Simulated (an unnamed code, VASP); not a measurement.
## Cross-check of Fe2B between VASP and the unnamed code

One calculation is typed for both programs; each brings its own data sets and cutoff. How far apart do they land?

Program: the unnamed code. Level of theory: plane waves, with VASP 6.6.1 beside it; single point at PBE, DFT+U. Results are calculated unless marked as measured.

The database entry behind the starting cell is an old determination (1930), so it need not match the best structure at ambient conditions.

### Step 1. The starting structure

Symmetry: I-42m, No. 121, tetragonal system. Conventional cell: a = 5.098 Å, b = 5.098 Å, c = 4.240 Å, α = 90.00°, β = 90.00°, γ = 90.00°. Nearest to Fe lie 2 B at 1.47 to 1.75 Å. Nearest to B lie 4 Fe at 1.75 Å. B has 4 Fe at 1.47 Å nearest. Farther neighbours are not listed.

Coordinates:

```xyz
6
Lattice="-2.5490 2.5490 2.1200 2.5490 -2.5490 2.1200 2.5490 2.5490 -2.1200" Properties=species:S:1:pos:R:3 pbc="T T T"
Fe   -0.8498    0.8498    3.3920
Fe    1.6992    1.6992   -1.2720
Fe    0.8498   -0.8498    3.3920
Fe    0.8498    0.8498    0.8480
B     0.0000    0.0000    2.1200
B     0.0000    0.0000    0.0000
```

### Step 2. VASP: single point, PBE, DFT+U

With cell and atoms fixed, the geometry can't cause a difference; cores, projectors, grids and the points listed under the comparison can.

Lines of VASP's logs that name or quote its potential files are left out.

INCAR

```
SYSTEM = Fe2B
PREC = Accurate
ENCUT = 390
EDIFF = 1E-06
NELM = 150
ISMEAR = 0
SIGMA = 0.05
LREAL = .FALSE.
ALGO = Normal
GGA = PE
NBANDS = 25
LDAU = .TRUE.
LDAUTYPE = 2
LDAUL = 2 -1
LDAUU = 4 0
LDAUJ = 0 0
LDAUPRINT = 1
LASPH = .TRUE.
LMAXMIX = 4
LORBIT = 11
LWAVE = .FALSE.
LCHARG = .FALSE.
KPAR = 2
AMIX = 0.2
BMIX = 1E-04
AMIX_MAG = 0.8
BMIX_MAG = 1E-04
```

POSCAR

```
Fe2B
1.0
   -2.5490000000      2.5490000000      2.1200000000
    2.5490000000     -2.5490000000      2.1200000000
    2.5490000000      2.5490000000     -2.1200000000
Fe B
4 2
Direct
    0.9667000000      0.6333000000      0.0000000000
    0.0333000000      0.0333000000      0.6666000000
    0.6333000000      0.9667000000      0.0000000000
    0.3667000000      0.3667000000      0.3334000000
    0.5000000000      0.5000000000      0.0000000000
    0.0000000000      0.0000000000      0.0000000000
```

KPOINTS

```
Automatic mesh
0
Gamma
5 5 5
0 0 0
```

The projector-augmented-wave data sets are Fe and B (PBE family, release 64).

On the command line:

```bash
$ mpirun -np 2 vasp_std
```

Numbers of over 12 decimals in the logs are rounded to 6 here.

The program printed:

```text
[banner, memory and clock lines left out]
running    2 mpi-ranks, on    1 nodes
 distrk:  each k-point on    1 cores,    2 groups
 distr:  one band on    1 cores,    1 groups

 POSCAR found type information on POSCAR FeB
 POSCAR found :  2 types and       6 ions
 LDA part: xc-table for (Slater+PW92), standard interpolation
 POSCAR, INCAR and KPOINTS ok, starting setup
 FFT: planning ... GRIDC
 FFT: planning ... GRID_SOFT
 FFT: planning ... GRID
 WAVECAR not read
 entering main loop
       N       E                     dE             d eps       ncg     rms          rms(c)
DAV:   1     0.306174499800E+03    0.30617E+03   -0.14405E+04   900   0.159E+03
DAV:   2     0.920135422353E+01   -0.29697E+03   -0.28771E+03   900   0.371E+02
DAV:   3    -0.240052083891E+02   -0.33207E+02   -0.31888E+02  1087   0.149E+02
DAV:   4    -0.262390324372E+02   -0.22338E+01   -0.21981E+01  1061   0.415E+01
DAV:   5    -0.263212150764E+02   -0.82183E-01   -0.81965E-01  1180   0.673E+00    0.555E+01
DAV:   6    -0.155846465832E+02    0.10737E+02   -0.39909E+01  1357   0.749E+01    0.210E+01
DAV:   7    -0.147399118867E+02    0.84473E+00   -0.57013E+00  1233   0.173E+01    0.103E+01
DAV:   8    -0.149631592771E+02   -0.22325E+00   -0.11123E+00  1113   0.100E+01    0.645E+00
DAV:   9    -0.152899660195E+02   -0.32681E+00   -0.53860E-01  1249   0.725E+00    0.164E+00
DAV:  10    -0.153585559209E+02   -0.68590E-01   -0.25209E-01  1078   0.589E+00    0.132E+00
DAV:  11    -0.153595978183E+02   -0.10419E-02   -0.97859E-03   926   0.126E+00    0.123E+00
DAV:  12    -0.153632727826E+02   -0.36750E-02   -0.81120E-03  1266   0.771E-01    0.881E-01
DAV:  13    -0.153851535799E+02   -0.21881E-01   -0.47628E-02  1444   0.217E+00    0.367E-01
DAV:  14    -0.153865729982E+02   -0.14194E-02   -0.67180E-03   953   0.920E-01    0.260E-01
DAV:  15    -0.153880493622E+02   -0.14764E-02   -0.22469E-03  1381   0.415E-01    0.224E-01
DAV:  16    -0.153886230917E+02   -0.57373E-03   -0.80689E-04  1219   0.288E-01    0.118E-01
DAV:  17    -0.153893323696E+02   -0.70928E-03   -0.24322E-03  1449   0.442E-01    0.485E-02
DAV:  18    -0.153893938857E+02   -0.61516E-04   -0.33135E-04   945   0.214E-01    0.396E-02
DAV:  19    -0.153894442042E+02   -0.50318E-04   -0.10674E-04  1480   0.101E-01    0.277E-02
DAV:  20    -0.153894546106E+02   -0.10406E-04   -0.73301E-05  1344   0.868E-02    0.412E-02
DAV:  21    -0.153894553663E+02   -0.75569E-06   -0.88888E-06   943   0.416E-02
   1 F= -.15389455E+02 E0= -.15386894E+02  d E =-.512186E-02
```

OUTCAR, selected parts (step 2):

```text
ion  position               nearest neighbor table
   1  0.967  0.633  0.000-   6 1.47   5 1.75   2 2.40   4 2.40   3 2.40   3 2.44   3 2.44   5 2.55
                             4 2.72   2 2.72   4 2.72   2 2.72   4 3.06   2 3.06
   2  0.033  0.033  0.667-   6 1.47   5 1.75   1 2.40   3 2.40   4 2.40   4 2.44   4 2.44   5 2.55
                             3 2.72   1 2.72   1 2.72   3 2.72   1 3.06   3 3.06
   3  0.633  0.967  0.000-   6 1.47   5 1.75   2 2.40   4 2.40   1 2.40   1 2.44   1 2.44   5 2.55
                             4 2.72   2 2.72   4 2.72   2 2.72   4 3.06   2 3.06
   4  0.367  0.367  0.333-   6 1.47   5 1.75   1 2.40   3 2.40   2 2.40   2 2.44   2 2.44   5 2.55
                             3 2.72   1 2.72   3 2.72   1 2.72   3 3.06   1 3.06
   5  0.500  0.500  0.000-   4 1.75   2 1.75   3 1.75   1 1.75   6 2.12   6 2.12   1 2.55   3 2.55
                             2 2.55   4 2.55
   6  0.000  0.000  0.000-   2 1.47   4 1.47   3 1.47   1 1.47   5 2.12   5 2.12

  LATTYP: Found a body centered tetragonal cell.
 ALAT       =     5.0980000000
 C/A-ratio  =     0.8316987054

 Subroutine GETGRP returns: Found  8 space group operations
 (whereof  8 operations were pure point group operations)

The static configuration has the point symmetry D_2d.

 Found     18 irreducible k-points:

   k-points           NKPTS =     18   k-points in BZ     NKDIM =     18   number of bands    NBANDS=     25

   dimension x,y,z NGX =    28 NGY =   28 NGZ =   28
   dimension x,y,z NGXF=    56 NGYF=   56 NGZF=   56

   ENCUT  =  390.0 eV  28.66 Ry    5.35 a.u.   6.73  6.73  6.73*2*pi/ulx,y,z

   NELECT =      38.0000    total number of electrons

 k-points in reciprocal lattice and weights: Automatic mesh
   0.00000000  0.00000000  0.00000000       0.008
   0.20000000  0.00000000 -0.00000000       0.064
   0.40000000  0.00000000  0.00000000       0.064
   0.20000000  0.20000000 -0.00000000       0.064
   0.40000000  0.20000000 -0.00000000       0.128
  -0.40000000  0.20000000 -0.00000000       0.128
  -0.20000000  0.20000000  0.00000000       0.032
   0.40000000  0.40000000  0.00000000       0.064
  -0.40000000  0.40000000  0.00000000       0.032
[...]
-0.40000000  0.40000000  0.40000000       0.032
  -0.40000000 -0.40000000  0.40000000       0.016

atom =   1  type =  1  l = 2

 onsite density matrix

spin component  1

  0.7176  0.0947 -0.1063 -0.0947  0.0000
  0.0947  0.6771  0.0401 -0.1692 -0.0274
 -0.1063  0.0401  0.7650 -0.0401  0.0000
 -0.0947 -0.1692 -0.0401  0.6771 -0.0274
  0.0000 -0.0274  0.0000 -0.0274  0.7409

spin component  2

 occupancies and eigenvectors

  o =  0.5017  v = -0.0000  0.6980 -0.0000  0.6980  0.1601  0.0000  0.0000  0.0000  0.0000  0.0000      0.0000  0.0000  0.0000  0.0000  0.0000  0.0000  0.0000  0.0000  0.0000  0.0000
  o =  0.5017  v =  0.0000  0.0000  0.0000  0.0000  0.0000 -0.0000  0.6980 -0.0000  0.6980  0.1601      0.0000  0.0000  0.0000  0.0000  0.0000  0.0000  0.0000  0.0000  0.0000  0.0000
  o =  0.5621  v =  0.7343 -0.3167  0.5100  0.3167  0.0000  0.0000  0.0000  0.0000  0.0000  0.0000      0.0000  0.0000  0.0000  0.0000  0.0000  0.0000  0.0000  0.0000  0.0000  0.0000
  o =  0.5621  v =  0.0000  0.0000  0.0000  0.0000  0.0000  0.7343 -0.3167  0.5100  0.3167  0.0000      0.0000  0.0000  0.0000  0.0000  0.0000  0.0000  0.0000  0.0000  0.0000  0.0000
  o =  0.7472  v = -0.0000 -0.1132 -0.0000 -0.1132  0.9871  0.0000  0.0000  0.0000  0.0000  0.0000      0.0000  0.0000  0.0000  0.0000  0.0000  0.0000  0.0000  0.0000  0.0000  0.0000
  o =  0.7472  v =  0.0000  0.0000  0.0000  0.0000  0.0000 -0.0000 -0.1132 -0.0000 -0.1132  0.9871      0.0000  0.0000  0.0000  0.0000  0.0000  0.0000  0.0000  0.0000  0.0000  0.0000
  o =  0.8356  v =  0.0000  0.0000  0.0000  0.0000  0.0000 -0.3902  0.2378  0.8571 -0.2378  0.0000      0.0000  0.0000  0.0000  0.0000  0.0000  0.0000  0.0000  0.0000  0.0000  0.0000
  o =  0.8356  v = -0.3902  0.2378  0.8571 -0.2378  0.0000  0.0000  0.0000  0.0000  0.0000  0.0000      0.0000  0.0000  0.0000  0.0000  0.0000  0.0000  0.0000  0.0000  0.0000  0.0000
  o =  0.9312  v = -0.5554 -0.5858  0.0721  0.5858 -0.0000  0.0000  0.0000  0.0000  0.0000  0.0000      0.0000  0.0000  0.0000  0.0000  0.0000  0.0000  0.0000  0.0000  0.0000  0.0000
  o =  0.9312  v =  0.0000  0.0000  0.0000  0.0000  0.0000 -0.5554 -0.5858  0.0721  0.5858 -0.0000      0.0000  0.0000  0.0000  0.0000  0.0000  0.0000  0.0000  0.0000  0.0000  0.0000

[...]
o =  0.9312  v =  0.0000  0.0000  0.0000  0.0000  0.0000  0.5554 -0.5858  0.0721 -0.5858 -0.0000      0.0000  0.0000  0.0000  0.0000  0.0000  0.0000  0.0000  0.0000  0.0000  0.0000

atom =   3  type =  1  l = 2

 onsite density matrix

spin component  1

  0.7176 -0.0947 -0.1063  0.0947 -0.0000
 -0.0947  0.6771 -0.0401 -0.1692  0.0274
 -0.1063 -0.0401  0.7650  0.0401  0.0000
  0.0947 -0.1692  0.0401  0.6771  0.0274
 -0.0000  0.0274  0.0000  0.0274  0.7409

spin component  2

 occupancies and eigenvectors

  o =  0.5017  v = -0.0000  0.6980 -0.0000  0.6980 -0.1601  0.0000  0.0000  0.0000  0.0000  0.0000      0.0000  0.0000  0.0000  0.0000  0.0000  0.0000  0.0000  0.0000  0.0000  0.0000
  o =  0.5017  v =  0.0000  0.0000  0.0000  0.0000  0.0000 -0.0000  0.6980 -0.0000  0.6980 -0.1601      0.0000  0.0000  0.0000  0.0000  0.0000  0.0000  0.0000  0.0000  0.0000  0.0000
  o =  0.5621  v =  0.7343  0.3167  0.5100 -0.3167 -0.0000  0.0000  0.0000  0.0000  0.0000  0.0000      0.0000  0.0000  0.0000  0.0000  0.0000  0.0000  0.0000  0.0000  0.0000  0.0000
  o =  0.5621  v =  0.0000  0.0000  0.0000  0.0000  0.0000  0.7343  0.3167  0.5100 -0.3167 -0.0000      0.0000  0.0000  0.0000  0.0000  0.0000  0.0000  0.0000  0.0000  0.0000  0.0000
  o =  0.7472  v =  0.0000  0.1132  0.0000  0.1132  0.9871  0.0000  0.0000  0.0000  0.0000  0.0000      0.0000  0.0000  0.0000  0.0000  0.0000  0.0000  0.0000  0.0000  0.0000  0.0000
  o =  0.7472  v =  0.0000  0.0000  0.0000  0.0000  0.0000  0.0000  0.1132  0.0000  0.1132  0.9871      0.0000  0.0000  0.0000  0.0000  0.0000  0.0000  0.0000  0.0000  0.0000  0.0000
  o =  0.8356  v =  0.0000  0.0000  0.0000  0.0000  0.0000  0.3902  0.2378 -0.8571 -0.2378  0.0000      0.0000  0.0000  0.0000  0.0000  0.0000  0.0000  0.0000  0.0000  0.0000  0.0000
  o =  0.8356  v =  0.3902  0.2378 -0.8571 -0.2378  0.0000  0.0000  0.0000  0.0000  0.0000  0.0000      0.0000  0.0000  0.0000  0.0000  0.0000  0.0000  0.0000  0.0000  0.0000  0.0000
  o =  0.9312  v = -0.5554  0.5858  0.0721 -0.5858  0.0000  0.0000  0.0000  0.0000  0.0000  0.0000      0.0000  0.0000  0.0000  0.0000  0.0000  0.0000  0.0000  0.0000  0.0000  0.0000
  o =  0.9312  v =  0.0000  0.0000  0.0000  0.0000  0.0000 -0.5554  0.5858  0.0721 -0.5858  0.0000      0.0000  0.0000  0.0000  0.0000  0.0000  0.0000  0.0000  0.0000  0.0000  0.0000

atom =   4  type =  1  l = 2

 onsite density matrix

spin component  1

  0.7176  0.0947  0.1063  0.0947 -0.0000
  0.0947  0.6771 -0.0401  0.1692  0.0274
  0.1063 -0.0401  0.7650 -0.0401 -0.0000
  0.0947  0.1692 -0.0401  0.6771 -0.0274
 -0.0000  0.0274 -0.0000 -0.0274  0.7409

spin component  2

 occupancies and eigenvectors

  o =  0.5017  v =  0.0000 -0.6980 -0.0000  0.6980  0.1601  0.0000  0.0000  0.0000  0.0000  0.0000      0.0000  0.0000  0.0000  0.0000  0.0000  0.0000  0.0000  0.0000  0.0000  0.0000
  o =  0.5017  v =  0.0000  0.0000  0.0000  0.0000  0.0000  0.0000 -0.6980 -0.0000  0.6980  0.1601      0.0000  0.0000  0.0000  0.0000  0.0000  0.0000  0.0000  0.0000  0.0000  0.0000
  o =  0.5621  v =  0.7343 -0.3167 -0.5100 -0.3167 -0.0000  0.0000  0.0000  0.0000  0.0000  0.0000      0.0000  0.0000  0.0000  0.0000  0.0000  0.0000  0.0000  0.0000  0.0000  0.0000
  o =  0.5621  v =  0.0000  0.0000  0.0000  0.0000  0.0000  0.7343 -0.3167 -0.5100 -0.3167 -0.0000      0.0000  0.0000  0.0000  0.0000  0.0000  0.0000  0.0000  0.0000  0.0000  0.0000
  o =  0.7472  v =  0.0000  0.1132 -0.0000 -0.1132  0.9871  0.0000  0.0000  0.0000  0.0000  0.0000      0.0000  0.0000  0.0000  0.0000  0.0000  0.0000  0.0000  0.0000  0.0000  0.0000
  o =  0.7472  v =  0.0000  0.0000  0.0000  0.0000  0.0000  0.0000  0.1132 -0.0000 -0.1132  0.9871      0.0000  0.0000  0.0000  0.0000  0.0000  0.0000  0.0000  0.0000  0.0000  0.0000
  o =  0.8356  v =  0.0000  0.0000  0.0000  0.0000  0.0000 -0.3902  0.2378 -0.8571  0.2378 -0.0000      0.0000  0.0000  0.0000  0.0000  0.0000  0.0000  0.0000  0.0000  0.0000  0.0000
  o =  0.8356  v = -0.3902  0.2378 -0.8571  0.2378 -0.0000  0.0000  0.0000  0.0000  0.0000  0.0000      0.0000  0.0000  0.0000  0.0000  0.0000  0.0000  0.0000  0.0000  0.0000  0.0000
  o =  0.9312  v =  0.5554  0.5858  0.0721  0.5858 -0.0000  0.0000  0.0000  0.0000  0.0000  0.0000      0.0000  0.0000  0.0000  0.0000  0.0000  0.0000  0.0000  0.0000  0.0000  0.0000
  o =  0.9312  v =  0.0000  0.0000  0.0000  0.0000  0.0000  0.5554  0.5858  0.0721  0.5858 -0.0000      0.0000  0.0000  0.0000  0.0000  0.0000  0.0000  0.0000  0.0000  0.0000  0.0000

 average (electrostatic) potential at core
       1 -42.7285       2 -42.7285       3 -42.7285       4 -42.7285       5 -26.4704
       6 -27.4980

 E-fermi :   6.0075

 k-point     1 :       0.0000    0.0000    0.0000
  band No.  band energies     occupation
    ...
     16       4.9069      2.00000
     17       4.9069      2.00000
     18       5.7094      2.00000
     19       5.7094      2.00000
     20       5.8905      1.99906
     21       6.2974      0.00000
     22       8.6301      0.00000
     23       8.6301      0.00000
     24       8.9123      0.00000
     25      10.2346      0.00000

 k-point     2 :       0.2000    0.0000   -0.0000
  band No.  band energies     occupation
    ...
     15       4.2337      2.00000
     16       4.7597      2.00000
     17       4.9998      2.00000
     18       5.8523      1.99999
     19       5.9863      1.45169
     20       6.0948      0.01348
     21       6.5517      0.00000
     22       7.8022      0.00000
     23       8.2750      0.00000
     24       8.3434      0.00000
    ...

 k-point     3 :       0.4000    0.0000    0.0000
  band No.  band energies     occupation
    ...
     15       4.2759      2.00000
     16       4.6665      2.00000
     17       4.7710      2.00000
     18       5.6731      2.00000
     19       5.8423      2.00000
     20       6.3257      0.00000
     21       6.5324      0.00000
     22       6.7636      0.00000
     23       7.4662      0.00000
     24       7.8305      0.00000
    ...

 k-point     4 :       0.2000    0.2000   -0.0000
  band No.  band energies     occupation
    ...
     14       3.9983      2.00000
     15       4.2338      2.00000
     16       4.6045      2.00000
     17       4.6928      2.00000
     18       5.8604      1.99997
     19       6.0386      0.37846
     20       6.2084      0.00000
     21       6.6233      0.00000
     22       6.7237      0.00000
     23       7.6420      0.00000
    ...

 k-point     5 :       0.4000    0.2000   -0.0000
  band No.  band energies     occupation
    ...
     15       4.4229      2.00000
     16       4.6616      2.00000
     17       4.7872      2.00000
     18       5.3446      2.00000
     19       5.7285      2.00000
     20       6.1357      0.00029
     21       6.5229      0.00000
     22       6.7000      0.00000
     23       7.1628      0.00000
     24       7.7997      0.00000
    ...

 k-point     6 :      -0.4000    0.2000   -0.0000
  band No.  band energies     occupation
    ...
     15       4.4452      2.00000
     16       4.7872      2.00000
     17       5.0797      2.00000
     18       5.5315      2.00000
     19       5.7876      2.00000
     20       6.2387      0.00000
     21       6.7109      0.00000
     22       7.0425      0.00000
     23       7.3835      0.00000
     24       8.4769      0.00000
    ...

  Total       25.7337120     25.7337120     48.0965115      0.0000000      0.0000000     -0.0000000
  in kB      748.3030163    748.3030163   1398.5842622      0.0000000      0.0000000     -0.0000000
  external PRESSURE =     965.0634316 kB  Pullay stress =       0.0000000 kB

  energy-cutoff  :      390.00
  volume of cell :       55.10
      direct lattice vectors                 reciprocal lattice vectors
    -2.549000000  2.549000000  2.120000000     0.000000000  0.196155355  0.235849057
     2.549000000 -2.549000000  2.120000000     0.196155355  0.000000000  0.235849057
     2.549000000  2.549000000 -2.120000000     0.196155355  0.196155355  0.000000000

 POSITION                                       TOTAL-FORCE (eV/Angst)
 -----------------------------------------------------------------------------------
     -0.84984      0.84984      3.39200        -9.096922      9.096922     -6.582740
      1.69916      1.69916     -1.27200        -9.096922     -9.096922      6.582740
      0.84984     -0.84984      3.39200         9.096922     -9.096922     -6.582740
      0.84984      0.84984      0.84800         9.096922      9.096922      6.582740
      0.00000      0.00000      2.12000        -0.000000      0.000000      0.000000
      0.00000      0.00000      0.00000        -0.000000      0.000000      0.000000
 -----------------------------------------------------------------------------------
    total drift:                                0.000004      0.000004      0.000004

  FREE ENERGIE OF THE ION-ELECTRON SYSTEM (eV)
  ---------------------------------------------------
  free  energy   TOTEN  =       -15.3894553663 eV

  energy  without entropy=      -15.3843335027  energy(sigma->0) =      -15.38689443

 total charge
# of ion       s       p       d       tot
------------------------------------------
    1        0.574   0.705   7.099   8.378
    2        0.574   0.705   7.099   8.378
    3        0.574   0.705   7.099   8.378
    4        0.574   0.705   7.099   8.378
    5        0.838   1.366   0.000   2.204
    6        1.042   1.953   0.000   2.995
--------------------------------------------------
tot          4.174   6.139  28.397  38.711
```

This run has no spin polarisation, although Fe can carry a moment. A U on the itinerant d states of such a compound is hard to justify; it moves the bands at the Fermi level.

[end of part 1 of 2]

[Lines on the potential files, build, host, timing and source positions are cut from VASP's logs without a mark.]

[Logs are printed without paths, hosts, clocks, repeated set-up lines and the standing remarks that a program may print on its own settings, such as how far it seeks lower states.]

[Hosts, paths, dates, database ids (printed as entryN), source tags and the programs' standing remarks are cut or masked in the printed files.]
